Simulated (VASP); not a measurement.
# Mo3Pt (Pm-3m) in VASP: notebook

Runs on Mo3Pt. Level: PBEsol. Tasks: single point.

All numbers are computed with VASP 6.6.1; they aren't measurements. Logs are shortened: lines on timing, memory, paths and dates and some standing lists are left out, and cuts for length are marked.

## Step 1: The cell of the first run

The structure is cubic, space group Pm-3m (No. 221). Conventional cell: a = 3.893 Å, b = 3.893 Å, c = 3.893 Å, α = 90.00°, β = 90.00°, γ = 90.00°. Within 3.6 Å of Mo (site symmetry 4/mmm) lie 8 Mo at 2.75 Å and 4 Pt at 2.75 Å. Within 3.6 Å of Pt (site symmetry m-3m) lie 12 Mo at 2.75 Å.

## Step 2: Single point, PBEsol

INCAR

```
  PREC = Accurate
  ENCUT = 520
  EDIFF = 1E-7
  ISMEAR = -1
  SIGMA = 0.1
  LREAL = False
  LASPH = True
  NELM = 80
  ALGO = Normal
  ISIF = 2
  LWAVE = False
  LCHARG = False
  GGA = PS
  NBANDS = 34
```

KPOINTS

```
Automatic mesh
0
Gamma
  6 6 6
```

POSCAR

```
Mo3Pt
1.0
    3.8928595227      0.0000000000      0.0000000000
    0.0000000000      3.8928595227      0.0000000000
    0.0000000000      0.0000000000      3.8928595227
Mo Pt
3 1
Direct
    0.0000000000      0.5000000000      0.5000000000
    0.5000000000      0.0000000000      0.5000000000
    0.5000000000      0.5000000000      0.0000000000
    0.0000000000      0.0000000000      0.0000000000
```

Potentials or basis: VASP PAW PBE potentials, release 64 (Mo_sv, Pt).

Started as:

```bash
$ cat potpaw_PBE.64/Mo_sv/POTCAR potpaw_PBE.64/Pt/POTCAR > POTCAR
$ mpirun -np 1 vasp_std > vasp.out
```

OUTCAR:

```text
PREC = Accurate
   ENCUT = 520
   EDIFF = 1E-7
   ISMEAR = -1
   LREAL = False
   LASPH = True
   NELM = 80
   ISIF = 2
   GGA = PS

 ion  position               nearest neighbor table
   1  0.000  0.500  0.500-   2 2.75   3 2.75   4 2.75   3 2.75   4 2.75   2 2.75   4 2.75   4 2.75
                             2 2.75   3 2.75   3 2.75   2 2.75
   2  0.500  0.000  0.500-   1 2.75   3 2.75   4 2.75   3 2.75   4 2.75   1 2.75   3 2.75   3 2.75
                             1 2.75   4 2.75   4 2.75   1 2.75
   3  0.500  0.500  0.000-   1 2.75   2 2.75   4 2.75   1 2.75   2 2.75   2 2.75   4 2.75   2 2.75
                             1 2.75   4 2.75   1 2.75   4 2.75
   4  0.000  0.000  0.000-   1 2.75   2 2.75   3 2.75   1 2.75   2 2.75   1 2.75   3 2.75   1 2.75
                             2 2.75   3 2.75   2 2.75   3 2.75

  LATTYP: Found a simple cubic cell.
 ALAT       =     3.8928595227

  Lattice vectors:

 A1 = (   3.8928595227,   0.0000000000,   0.0000000000)
 A2 = (   0.0000000000,   3.8928595227,   0.0000000000)
 A3 = (   0.0000000000,   0.0000000000,   3.8928595227)

Analysis of symmetry for initial positions (statically):
=====================================================================
 Subroutine PRICEL returns:
 Original cell was already a primitive cell.

 Routine SETGRP: Setting up the symmetry group for a
 simple cubic supercell.

 Subroutine GETGRP returns: Found 48 space group operations
 (whereof 48 operations were pure point group operations)
 out of a pool of 48 trial point group operations.

The static configuration has the point symmetry O_h .

Analysis of symmetry for dynamics (positions and initial velocities):
=====================================================================
 Subroutine PRICEL returns:
 Original cell was already a primitive cell.

 Routine SETGRP: Setting up the symmetry group for a
 simple cubic supercell.

 Subroutine GETGRP returns: Found 48 space group operations
 (whereof 48 operations were pure point group operations)
 out of a pool of 48 trial point group operations.

The dynamic configuration has the point symmetry O_h .

 Subroutine INISYM returns: Found 48 space group operations
 (whereof 48 operations are pure point group operations),
 and found     1 'primitive' translations

----------------------------------------------------------------------------------------

                                     Primitive cell

  volume of cell :      58.9938

  direct lattice vectors                    reciprocal lattice vectors
     3.892859523  0.000000000  0.000000000     0.256880577  0.000000000  0.000000000
     0.000000000  3.892859523  0.000000000     0.000000000  0.256880577  0.000000000
     0.000000000  0.000000000  3.892859523     0.000000000  0.000000000  0.256880577

  length of vectors
     3.892859523  3.892859523  3.892859523     0.256880577  0.256880577  0.256880577

  position of ions in fractional coordinates (direct lattice)
     0.000000000  0.500000000  0.500000000
     0.500000000  0.000000000  0.500000000
     0.500000000  0.500000000  0.000000000
     0.000000000  0.000000000  0.000000000

  ion indices of the primitive-cell ions
   primitive index   ion index
                 1           1
                 2           2
                 3           3
                 4           4

----------------------------------------------------------------------------------------

 KPOINTS: Automatic mesh

Automatic generation of k-mesh.
 Grid dimensions read from file:
 generate k-points for:    6    6    6

 Generating k-lattice:

  Cartesian coordinates                     Fractional coordinates (reciprocal lattice)
     0.042813429  0.000000000  0.000000000     0.166666667  0.000000000  0.000000000
     0.000000000  0.042813429  0.000000000     0.000000000  0.166666667  0.000000000
     0.000000000  0.000000000  0.042813429     0.000000000  0.000000000  0.166666667

  Length of vectors
     0.042813429  0.042813429  0.042813429

  Shift w.r.t. Gamma in fractional coordinates (k-lattice)
     0.000000000  0.000000000  0.000000000

 Subroutine IBZKPT returns following result:
 ===========================================

 Found     20 irreducible k-points:

 Following reciprocal coordinates:
            Coordinates               Weight
  0.000000  0.000000  0.000000      1.000000
  0.166667  0.000000  0.000000      6.000000
  0.333333  0.000000  0.000000      6.000000
  0.500000  0.000000  0.000000      3.000000
  0.166667  0.166667  0.000000     12.000000
  0.333333  0.166667  0.000000     24.000000
[... 12 lines left out ...]
  0.500000  0.500000  0.333333      6.000000
  0.500000  0.500000  0.500000      1.000000
   k-points           NKPTS =     20   k-points in BZ     NKDIM =     20   number of bands    NBANDS=     34
   number of dos      NEDOS =    301   number of ions     NIONS =      4
   total plane-waves  NPLWV =  27000
   dimension x,y,z NGX =    30 NGY =   30 NGZ =   30
   dimension x,y,z NGXF=    60 NGYF=   60 NGZF=   60
   ions per type =               3   1
   NGX,Y,Z   is equivalent  to a cutoff of  12.81, 12.81, 12.81 a.u.
   NGXF,Y,Z  is equivalent  to a cutoff of  25.62, 25.62, 25.62 a.u.
 SYSTEM =  unknown system
   PREC   = accura    normal or accurate (medium, high low for compatibility)
   ISTART =      0    job   : 0-new  1-cont  2-samecut
   ICHARG =      2    charge: 1-file 2-atom 10-const
   ISPIN  =      1    spin polarized calculation?
   LNONCOLLINEAR =      F non collinear calculations
   LSORBIT =      F    spin-orbit coupling
   LASPH  =      T    aspherical Exc in radial PAW
   ENCUT  =  520.0 eV  38.22 Ry    6.18 a.u.   7.24  7.24  7.24*2*pi/ulx,y,z
   NELM   =     80;   NELMIN=  2; NELMDL= -5     # of ELM steps
   EDIFF  = 0.1E-06   stopping-criterion for ELM
   LREAL  =      F    real-space projection
   EDIFFG = 0.1E-05   stopping-criterion for IOM
   NSW    =      0    number of steps for IOM
   IBRION =     -1    ionic relax: 0-MD 1-quasi-New 2-CG
   NFREE  =      0    steps in history (QN), initial steepest desc. (CG)
   ISIF   =      2    stress and relaxation
   ISYM   =      2    0-nonsym 1-usesym 2-fastsym
   POTIM  = 0.5000    time-step for ionic-motion
   TEBEG  =    0.0;   TEEND  =   0.0 temperature during run
   PSTRESS=    0.0 pullay stress
   NELECT =      52.0000    total number of electrons
   NUPDOWN=      -1.0000    fix difference up-down
   EMIN   =  10.00;   EMAX   =-10.00  energy-range for DOS
   EFERMI =   0.00;   METHOD = LEGACY
   ISMEAR =    -1;   SIGMA  =   0.10  broadening in eV -4-tet -1-fermi 0-gaus
   EFERMI_NEDOS =   21; number of points for ismear=-14 and -15
   IALGO  =     38    algorithm
   IMIX   =      4    mixing-type and parameters
     AMIX     =   0.40;   BMIX     =  1.00
     AMIX_MAG =   1.60;   BMIX_MAG =  1.00
  volume/ion in A,a.u.               =      14.75        99.53
  Fermi-wavevector in a.u.,A,eV,Ry     =   1.569666  2.966238 33.522727  2.463851
  Thomas-Fermi vector in A             =   2.671514
   LORBIT       =      0    0 simple, 1 ext, 2 COOP (PROOUT), +10 PAW based schemes
   GGA     = PS    functional components
   LHFCALC =     F    Hartree Fock is set to
   AEXX    =    0.0000 exact exchange contribution
   IVDW    =     0    specifies the selected vdW correction
   LEPSILON=     F    determine dielectric tensor
   LRPA    =     F    only Hartree local field effects (RPA)
 non-spin polarized calculation
  energy-cutoff  :      520.00
  volume of cell :       58.99
 maximum number of plane-waves:      1622
 NGX is ok and might be reduce to    30
   NGX = 15   NGY = 15   NGZ = 15

 number of electron      51.9999987 magnetization

 Free energy of the ion-electron system (eV)
  ---------------------------------------------------
  ext. energy  EPLUGINS =         0.00000000
  ---------------------------------------------------
  free energy    TOTEN  =       -42.75162865 eV

  energy without entropy =      -42.64267549  energy(sigma->0) =      -42.69715207

 E-fermi :  12.6990     XC(G=0): -13.8356

 val. band max:       12.6682122616   @ k =   0.3333   0.3333   0.1667
 cond. band min:      12.7271768476   @ k =   0.5000   0.0000   0.0000
 fundamental gap:      0.0589645860
 Fermi energy:        12.6989601231

 k-point     1 :       0.0000    0.0000    0.0000
  band No.  band energies     occupation
      1     -48.0174      2.00000
      2     -47.7046      2.00000
      3     -47.7046      2.00000
      4     -22.5599      2.00000
      5     -22.5599      2.00000
      6     -22.5599      2.00000
[... 26 lines left out ...]
     33      17.0201      0.00000
     34      17.7635      0.00000

 k-point     2 :       0.1667    0.0000    0.0000
  band No.  band energies     occupation
      1     -47.9989      2.00000
      2     -47.7232      2.00000
      3     -47.7044      2.00000
      4     -22.5198      2.00000
      5     -22.5198      2.00000
      6     -22.4973      2.00000
[... 26 lines left out ...]
     33      16.5364      0.00000
     34      17.7654      0.00000

 k-point     3 :       0.3333    0.0000    0.0000
  band No.  band energies     occupation
      1     -47.9511      2.00000
      2     -47.7711      2.00000
      3     -47.7038      2.00000
      4     -22.4227      2.00000
      5     -22.4227      2.00000
      6     -22.3213      2.00000
[... 26 lines left out ...]
     33      15.9582      0.00000
     34      17.7694      0.00000

 k-point     4 :       0.5000    0.0000    0.0000
  band No.  band energies     occupation
      1     -47.9126      2.00000
      2     -47.8097      2.00000
      3     -47.7035      2.00000
      4     -22.3582      2.00000
      5     -22.3582      2.00000
      6     -22.1243      2.00000
[... 26 lines left out ...]
     33      15.7983      0.00000
     34      17.7714      0.00000

 k-point     5 :       0.1667    0.1667    0.0000
  band No.  band energies     occupation
      1     -47.9814      2.00000
      2     -47.7306      2.00000
      3     -47.7142      2.00000
      4     -22.5489      2.00000
      5     -22.4785      2.00000
      6     -22.3811      2.00000
[... 473 lines left out ...]
 k-point    18 :       0.5000    0.3333    0.3333
  band No.  band energies     occupation
      1     -47.8334      2.00000
      2     -47.8072      2.00000
      3     -47.7812      2.00000
      4     -22.7749      2.00000
      5     -22.4428      2.00000
      6     -22.4109      2.00000
[... 26 lines left out ...]
     33      16.0645      0.00000
     34      16.8633      0.00000

 k-point    19 :       0.5000    0.5000    0.3333
  band No.  band energies     occupation
      1     -47.8072      2.00000
      2     -47.8069      2.00000
      3     -47.8069      2.00000
      4     -22.8398      2.00000
      5     -22.4921      2.00000
      6     -22.4221      2.00000
[... 26 lines left out ...]
     33      16.5292      0.00000
     34      16.5648      0.00000

 k-point    20 :       0.5000    0.5000    0.5000
  band No.  band energies     occupation
      1     -47.8067      2.00000
      2     -47.8067      2.00000
      3     -47.8067      2.00000
      4     -22.9224      2.00000
      5     -22.4867      2.00000
      6     -22.4867      2.00000
[... 26 lines left out ...]
     33      15.8156      0.00000
     34      17.0804      0.00000

------------------------ aborting loop because EDIFF is reached ----------------------------------------

  FORCE on cell =-STRESS in cart. coord.  units (eV):
  Direction    XX          YY          ZZ          XY          YZ          ZX
  --------------------------------------------------------------------------------------
  -------------------------------------------------------------------------------------
  Total        2.9027071      2.9027071      2.9027071      0.0000000      0.0000000     -0.0000000
  in kB       78.8329180     78.8329180     78.8329180      0.0000000      0.0000000     -0.0000000
  external PRESSURE =      78.8329180 kB  Pullay stress =       0.0000000 kB

 VOLUME and BASIS-vectors are now :
 -----------------------------------------------------------------------------
  energy-cutoff  :      520.00
  volume of cell :       58.99
      direct lattice vectors                 reciprocal lattice vectors
     3.892859523  0.000000000  0.000000000     0.256880577  0.000000000  0.000000000
     0.000000000  3.892859523  0.000000000     0.000000000  0.256880577  0.000000000
     0.000000000  0.000000000  3.892859523     0.000000000  0.000000000  0.256880577

 POSITION                                       TOTAL-FORCE (eV/Angst)
 -----------------------------------------------------------------------------------
      0.00000      1.94643      1.94643         0.000000      0.000000      0.000000
      1.94643      0.00000      1.94643         0.000000      0.000000      0.000000
      1.94643      1.94643      0.00000         0.000000      0.000000      0.000000
      0.00000      0.00000      0.00000         0.000000      0.000000      0.000000
 -----------------------------------------------------------------------------------
    total drift:                                0.000000      0.000000     -0.000000

  FREE ENERGIE OF THE ION-ELECTRON SYSTEM (eV)
  ---------------------------------------------------
  free  energy   TOTEN  =       -42.7516286510 eV

  energy  without entropy=      -42.6426754931  energy(sigma->0) =      -42.69715207
```

Run time: 56 s. Hardware: 1 thread of Intel Xeon 8259CL, shared host; peak memory 0.19 GiB.

Results:

| Quantity | Value |
| --- | --- |
| Free energy | -42.7516 eV |
| Pressure | 7.9 GPa |
| Band gap on the k mesh | zero (band 26 reaches 15.78 eV, above the bottom of band 27 at 12.13 eV) |

Caveat: the PAW data sets were made with another functional, which shifts forces and pressure a little; spin-orbit coupling is left out, which moves the levels of the heavy elements.

## Step 3: Single point, PBEsol

This run uses another cell than the first one, of 15.06 Å³/atom, 1.021 times its volume.

INCAR

```
SYSTEM = Mo3Pt
PREC = Accurate
ENCUT = 520
EDIFF = 1E-6
ISMEAR = -1
SIGMA = 0.1
LREAL = .False.
LASPH = .True.
NELM = 80
ALGO = Normal
ISIF = 2
LWAVE = .False.
LCHARG = .True.
GGA = PS
LELF = .True.
LVHAR = .True.
NBANDS = 34
```

KPOINTS

```
regular mesh
0
Gamma
  6 6 6
  0 0 0
```

POSCAR

```
Mo3Pt
1.0
    3.9202749296      0.0000000000      0.0000000000
    0.0000000000      3.9202749296      0.0000000000
    0.0000000000      0.0000000000      3.9202749296
Mo Pt
3 1
Direct
    0.0000000000      0.5000000000      0.5000000000
    0.5000000000      0.0000000000      0.5000000000
    0.5000000000      0.5000000000      0.0000000000
    0.0000000000      0.0000000000      0.0000000000
```

Potentials or basis: VASP PAW PBE potentials, release 64 (Mo_sv, Pt).

Started as:

```bash
$ cat potpaw_PBE.64/Mo_sv/POTCAR potpaw_PBE.64/Pt/POTCAR > POTCAR
$ mpirun -np 1 vasp_std > vasp.out
```

Wall time 70 s (1 thread of Intel Xeon 8259CL, shared host); peak memory 0.19 GiB.

The run converged. Its results:

| Property | Result |
| --- | --- |
| Free energy | -42.7881 eV |
| Pressure | 1.4 GPa |
| Band gap on the k mesh | zero (band 26 reaches 15.33 eV, above the bottom of band 27 at 11.76 eV) |

Levels at points of the mesh, in eV from the Fermi level:
| k point | band 21 | band 22 | band 23 | band 24 | band 25 | band 26 | band 27 | band 28 | band 29 | band 30 |
| --- | --- | --- | --- | --- | --- | --- | --- | --- | --- | --- |
| (0.00, 0.00, 0.00) | -1.87 | -1.87 | 0.33 | 0.33 | 2.98 | 2.98 | 2.98 | 3.26 | 3.26 | 3.47 |
| (0.50, 0.00, 0.00) | -2.86 | -2.34 | -2.34 | -0.12 | 0.02 | 0.02 | 0.67 | 1.07 | 1.14 | 1.14 |
| (0.50, 0.50, 0.00) | -2.68 | -2.10 | -2.10 | -2.09 | -2.00 | 0.38 | 0.38 | 0.48 | 0.48 | 0.50 |
| (0.50, 0.50, 0.50) | -2.11 | -1.10 | -1.10 | -1.10 | 0.81 | 0.81 | 0.81 | 1.77 | 2.66 | 2.66 |

Caveat: the PAW data sets were made with another functional, which shifts forces and pressure a little; spin-orbit coupling is left out, which moves the levels of the heavy elements.
